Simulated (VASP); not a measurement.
# BaCd4Pt2 (P4_2/mnm) in VASP: a series of runs, part 2 of 3

VASP 6.6.1.

## 3. Single point, r2SCAN

This run uses another cell than the first one, of 21.32 Å³/atom.

Input file POSCAR:

```
BaCd4Pt2
1.0
    8.2523846200      0.0000000000      0.0000000000
    0.0000000000      8.2523846200      0.0000000000
    0.0000000000      0.0000000000      4.3821576000
Ba Cd Pt
2 8 4
Direct
    0.0000000000      0.0000000000      0.0000000000
    0.5000000000      0.5000000000      0.5000000000
    0.8447370482      0.4095579920      0.0000000000
    0.0904420080      0.3447370482      0.5000000000
    0.1552629518      0.5904420080      0.0000000000
    0.9095579920      0.6552629518      0.5000000000
    0.3447370482      0.0904420080      0.5000000000
    0.5904420080      0.1552629518      0.0000000000
    0.6552629518      0.9095579920      0.5000000000
    0.4095579920      0.8447370482      0.0000000000
    0.2802477539      0.2802477539      0.0000000000
    0.2197522461      0.7802477539      0.5000000000
    0.7197522461      0.7197522461      0.0000000000
    0.7802477539      0.2197522461      0.5000000000
```

Input file INCAR.step1:

```
SYSTEM = BaCd4Pt2
PREC = Accurate ; ENCUT = 520
ISMEAR = -1 ; SIGMA = 0.1
LREAL = .FALSE. ; LASPH = .TRUE.
NELM = 100 ; NBANDS = 91
GGA = PE ; ALGO = Normal
EDIFF = 1E-4 ; LWAVE = .TRUE.
LCHARG = .FALSE. ; LUSENCCL = .FALSE.
```

Input file INCAR.step2:

```
SYSTEM = BaCd4Pt2
PREC = Accurate ; ENCUT = 520
EDIFF = 1E-7 ; ISMEAR = -1
SIGMA = 0.1 ; LREAL = .FALSE.
LASPH = .TRUE. ; NELM = 100
ALGO = Normal ; ISIF = 2
LWAVE = .FALSE. ; LCHARG = .FALSE.
METAGGA = R2SCAN ; LMIXTAU = .TRUE.
NBANDS = 91 ; ISTART = 1
LUSENCCL = .FALSE.
```

Input file KPOINTS:

```
Automatic mesh
0
G
  4 4 8
  0 0 0
```

Potentials or basis: VASP PAW PBE potentials, release 64 (Ba_sv, Cd, Pt).

Command:

```console
> cat potpaw_PBE.64/Ba_sv/POTCAR potpaw_PBE.64/Cd/POTCAR potpaw_PBE.64/Pt/POTCAR > POTCAR
> cp INCAR.step1 INCAR
> mpirun -np 1 vasp_std > vasp.out
> cp INCAR.step2 INCAR
> mpirun -np 1 vasp_std > vasp.out
```

OUTCAR:

```text
SYSTEM = BaCd4Pt2
   PREC = Accurate
   ENCUT = 520
   EDIFF = 1E-7
   ISMEAR = -1
   LREAL = .FALSE.
   LASPH = .TRUE.
   NELM = 100
   ISIF = 2
   METAGGA = R2SCAN
   ISTART = 1

 ion  position               nearest neighbor table
   1  0.000  0.000  0.000-  11 3.27  13 3.27  12 3.37  14 3.37  12 3.37  14 3.37   8 3.61  10 3.61
                             3 3.61   5 3.61   9 3.67   6 3.67   4 3.67   6 3.67   7 3.67   9 3.67
   2  0.500  0.500  0.500-  12 3.27  14 3.27  13 3.37  11 3.37  11 3.37  13 3.37   7 3.61   9 3.61
                             4 3.61   6 3.61   3 3.67  10 3.67   3 3.67   5 3.67   8 3.67  10 3.67
   3  0.845  0.410  0.000-  14 2.75  14 2.75  13 2.76   5 2.97   8 2.97   4 3.03   4 3.03   6 3.03
                             6 3.03   1 3.61   2 3.67   2 3.67
   4  0.090  0.345  0.500-  11 2.75  11 2.75  14 2.76   6 2.97   7 2.97   5 3.03   3 3.03   5 3.03
                             3 3.03   2 3.61   1 3.67   1 3.67
   5  0.155  0.590  0.000-  12 2.75  12 2.75  11 2.76   3 2.97  10 2.97   4 3.03   4 3.03   6 3.03
                             6 3.03   1 3.61   2 3.67   2 3.67
   6  0.910  0.655  0.500-  13 2.75  13 2.75  12 2.76   4 2.97   9 2.97   3 3.03   3 3.03   5 3.03
[... 2475 lines left out ...]
  --------------------------------------------------------------------------------------
  -------------------------------------------------------------------------------------
  Total       12.1849203     12.1849203     13.2510772      0.0000000      0.0000000      0.0000000
  in kB       65.4163576     65.4163576     71.1401621      0.0000000      0.0000000      0.0000000
  external PRESSURE =      67.3242925 kB  Pullay stress =       0.0000000 kB

 VOLUME and BASIS-vectors are now :
 -----------------------------------------------------------------------------
  energy-cutoff  :      520.00
  volume of cell :      298.43
      direct lattice vectors                 reciprocal lattice vectors
     8.252384620  0.000000000  0.000000000     0.121177096  0.000000000  0.000000000
     0.000000000  8.252384620  0.000000000     0.000000000  0.121177096  0.000000000
     0.000000000  0.000000000  4.382157600     0.000000000  0.000000000  0.228198091

 POSITION                                       TOTAL-FORCE (eV/Angst)
 -----------------------------------------------------------------------------------
      0.00000      0.00000      0.00000         0.000000      0.000000     -0.000000
      4.12619      4.12619      2.19108         0.000000      0.000000     -0.000000
      6.97110      3.37983      0.00000         0.011009      0.010788      0.000000
      0.74636      2.84490      2.19108        -0.010788      0.011009      0.000000
      1.28129      4.87255      0.00000        -0.011009     -0.010788     -0.000000
      7.50602      5.40748      2.19108         0.010788     -0.011009     -0.000000
      2.84490      0.74636      2.19108         0.011009     -0.010788     -0.000000
      4.87255      1.28129      0.00000        -0.010788     -0.011009     -0.000000
      5.40748      7.50602      2.19108        -0.011009      0.010788      0.000000
      3.37983      6.97110      0.00000         0.010788      0.011009      0.000000
      2.31271      2.31271      0.00000         0.014306      0.014306     -0.000000
      1.81348      6.43890      2.19108        -0.014306      0.014306     -0.000000
      5.93967      5.93967      0.00000        -0.014306     -0.014306      0.000000
      6.43890      1.81348      2.19108         0.014306     -0.014306      0.000000
 -----------------------------------------------------------------------------------
    total drift:                                0.000000     -0.000000      0.000000

  FREE ENERGIE OF THE ION-ELECTRON SYSTEM (eV)
  ---------------------------------------------------
  free  energy   TOTEN  =      -426.6320746696 eV

  energy  without entropy=     -426.4788402874  energy(sigma->0) =     -426.55545748
```

OUTCAR.step1:

```text
SYSTEM = BaCd4Pt2
   PREC = Accurate
   ENCUT = 520
   ISMEAR = -1
   LREAL = .FALSE.
   LASPH = .TRUE.
[... 2519 lines left out ...]
      1.81348      6.43890      2.19108        -0.042138      0.042138      0.000000
      5.93967      5.93967      0.00000        -0.042138     -0.042138     -0.000000
      6.43890      1.81348      2.19108         0.042138     -0.042138     -0.000000
 -----------------------------------------------------------------------------------
    total drift:                                0.000000     -0.000000      0.000000

  FREE ENERGIE OF THE ION-ELECTRON SYSTEM (eV)
  ---------------------------------------------------
  free  energy   TOTEN  =       -39.8611769541 eV

  energy  without entropy=      -39.6959182622  energy(sigma->0) =      -39.77854761
```

OSZICAR.step1:

```text
N       E                     dE             d eps       ncg     rms          rms(c)
DAV:   1     0.130044124562E+04    0.13004E+04   -0.80097E+04  5460   0.169E+03
DAV:   2     0.354794075385E+02   -0.12650E+04   -0.12185E+04  5926   0.432E+02
DAV:   3    -0.410575214257E+02   -0.76537E+02   -0.74935E+02  6328   0.109E+02
DAV:   4    -0.429310955692E+02   -0.18736E+01   -0.18664E+01  7224   0.127E+01
DAV:   5    -0.429708466134E+02   -0.39751E-01   -0.39738E-01  6570   0.158E+00    0.183E+01
DAV:   6    -0.401419840973E+02    0.28289E+01   -0.72786E+00  6519   0.145E+01    0.138E+01
DAV:   7    -0.398919485377E+02    0.25004E+00   -0.14022E+00  6143   0.382E+00    0.631E+00
DAV:   8    -0.398611614970E+02    0.30787E-01   -0.16369E-01  6043   0.193E+00    0.675E-01
DAV:   9    -0.398611410251E+02    0.20472E-04   -0.12570E-02  5983   0.565E-01    0.234E-01
DAV:  10    -0.398611286506E+02    0.12374E-04   -0.25628E-03  6112   0.226E-01    0.841E-02
DAV:  11    -0.398611769541E+02   -0.48304E-04   -0.23442E-04  4133   0.547E-02
   1 F= -.39861177E+02 E0= -.39778548E+02  d E =-.165259E+00
```

It took 8.8 min on 1 × NVIDIA H100 80GB with 1 thread of AMD EPYC 7R13 (Zen 3), shared host; peak memory 1.9 GiB.

What came out:

- Free energy: -426.6321 eV
- Pressure: 6.7 GPa
- Largest force: 0.020 eV/Å
- Band gap on the k mesh: zero (bands 78 and 79 overlap by 1.74 eV)

Forces on the atoms (eV/Å):
```
Ba   0.000  0.000  0.000
Ba   0.000  0.000  0.000
Cd   0.011  0.011  0.000
Cd  -0.011  0.011  0.000
Cd  -0.011 -0.011  0.000
Cd   0.011 -0.011  0.000
Cd   0.011 -0.011  0.000
Cd  -0.011 -0.011  0.000
Cd  -0.011  0.011  0.000
Cd   0.011  0.011  0.000
Pt   0.014  0.014  0.000
Pt  -0.014  0.014  0.000
Pt  -0.014 -0.014  0.000
Pt   0.014 -0.014  0.000
```

Stress tensor (GPa, compression positive):
```
6.54 0.00 0.00
0.00 6.54 0.00
0.00 0.00 7.11
```

Levels at points of the mesh, in eV from the Fermi level:
```csv
k point,band 74,band 75,band 76,band 77,band 78,band 79,band 80,band 81,band 82,band 83
"(0.00, 0.00, 0.00)",-1.93,-1.93,-1.58,-0.17,0.38,1.22,1.84,1.84,2.00,2.80
"(0.50, 0.00, 0.00)",-2.34,-0.16,-0.16,0.59,0.59,1.08,1.08,1.44,1.44,2.15
"(0.50, 0.50, 0.00)",-1.29,-1.13,-1.13,0.10,0.10,1.12,1.12,1.20,1.20,2.90
"(0.00, 0.00, 0.50)",-1.84,-1.76,-1.76,-1.67,-1.67,-0.47,-0.47,0.65,0.65,1.37
"(0.50, 0.00, 0.50)",-2.22,-2.17,-2.17,-1.01,-1.01,-0.87,-0.87,0.59,0.59,1.98
"(0.50, 0.50, 0.50)",-2.35,-2.18,-2.18,-0.55,-0.55,-0.12,-0.12,0.65,0.65,2.14
```

Caveat: the cell stands under pressure; the PAW data sets were made with another functional, which shifts forces and pressure a little; spin-orbit coupling is left out, which moves the levels of the heavy elements.

## 4. Single point, r2SCAN

This run uses another cell than the first one, of 21.77 Å³/atom.

Input file POSCAR:

```
BaCd4Pt2
1.0
    8.3105019200      0.0000000000      0.0000000000
    0.0000000000      8.3105019200      0.0000000000
    0.0000000000      0.0000000000      4.4130188800
Ba Cd Pt
2 8 4
Direct
    0.0000000000      0.0000000000      0.0000000000
    0.5000000000      0.5000000000      0.5000000000
    0.8439085191      0.4098808465      0.0000000000
    0.0901191535      0.3439085191      0.5000000000
    0.1560914809      0.5901191535      0.0000000000
    0.9098808465      0.6560914809      0.5000000000
    0.3439085191      0.0901191535      0.5000000000
    0.5901191535      0.1560914809      0.0000000000
    0.6560914809      0.9098808465      0.5000000000
    0.4098808465      0.8439085191      0.0000000000
    0.2798673944      0.2798673944      0.0000000000
    0.2201326056      0.7798673944      0.5000000000
    0.7201326056      0.7201326056      0.0000000000
    0.7798673944      0.2201326056      0.5000000000
```

Input file INCAR.step1:

```
ALGO = Normal
EDIFF = 1E-4
ENCUT = 520
GGA = PE
ISMEAR = -1
LASPH = True
LCHARG = False
LREAL = False
LUSENCCL = False
LWAVE = True
NBANDS = 91
NELM = 80
PREC = Accurate
SIGMA = 0.1
```

Input file INCAR.step2:

```
ALGO = Normal
EDIFF = 1E-6
ENCUT = 520
ISIF = 2
ISMEAR = -1
ISTART = 1
LASPH = True
LCHARG = False
LMIXTAU = True
LREAL = False
LUSENCCL = False
LWAVE = False
METAGGA = R2SCAN
NBANDS = 91
NELM = 80
PREC = Accurate
SIGMA = 0.1
```

Input file KPOINTS:

```
k-points
0
Gamma
  4 4 8
```

Command:

```console
> cat potpaw_PBE.64/Ba_sv/POTCAR potpaw_PBE.64/Cd/POTCAR potpaw_PBE.64/Pt/POTCAR > POTCAR
> cp INCAR.step1 INCAR
> mpirun -np 1 vasp_std > vasp.out
> cp INCAR.step2 INCAR
> mpirun -np 1 vasp_std > vasp.out
```

Run time: 9.9 min. Hardware: 1 × NVIDIA H100 80GB with 1 thread of AMD EPYC 7R13 (Zen 3), shared host; peak memory 1.9 GiB.

Results (log left out):

```
Free energy            : -426.8541 eV
Pressure               : 4.5 GPa
Largest force          : 0.018 eV/Å
Band gap on the k mesh : zero (bands 78 and 79 overlap by 1.69 eV)
```

Forces on the atoms (eV/Å):
```
Ba   0.000  0.000  0.000
Ba   0.000  0.000  0.000
Cd   0.010  0.011  0.000
Cd  -0.011  0.010  0.000
Cd  -0.010 -0.011  0.000
Cd   0.011 -0.010  0.000
Cd   0.010 -0.011  0.000
Cd  -0.011 -0.010  0.000
Cd  -0.010  0.011  0.000
Cd   0.011  0.010  0.000
Pt   0.013  0.013  0.000
Pt  -0.013  0.013  0.000
Pt  -0.013 -0.013  0.000
Pt   0.013 -0.013  0.000
```

Stress tensor (GPa, compression positive):
```
4.40 0.00 0.00
0.00 4.40 0.00
0.00 0.00 4.71
```

Levels at points of the mesh, in eV from the Fermi level:
```tsv
k point	band 76	band 77	band 78	band 79	band 80	band 81
(0.00, 0.00, 0.00)	-1.57	-0.16	0.40	1.24	1.83	1.83
(0.50, 0.00, 0.00)	-0.17	0.56	0.56	1.08	1.08	1.43
(0.50, 0.50, 0.00)	-1.12	0.10	0.10	1.07	1.07	1.20
(0.00, 0.00, 0.50)	-1.73	-1.67	-1.67	-0.44	-0.44	0.63
(0.50, 0.00, 0.50)	-2.16	-1.00	-1.00	-0.84	-0.84	0.60
(0.50, 0.50, 0.50)	-2.16	-0.52	-0.52	-0.11	-0.11	0.65
```

Caveat: the cell stands under pressure; the PAW data sets were made with another functional, which shifts forces and pressure a little; spin-orbit coupling is left out, which moves the levels of the heavy elements.

(Continued in part 3 of 3.)
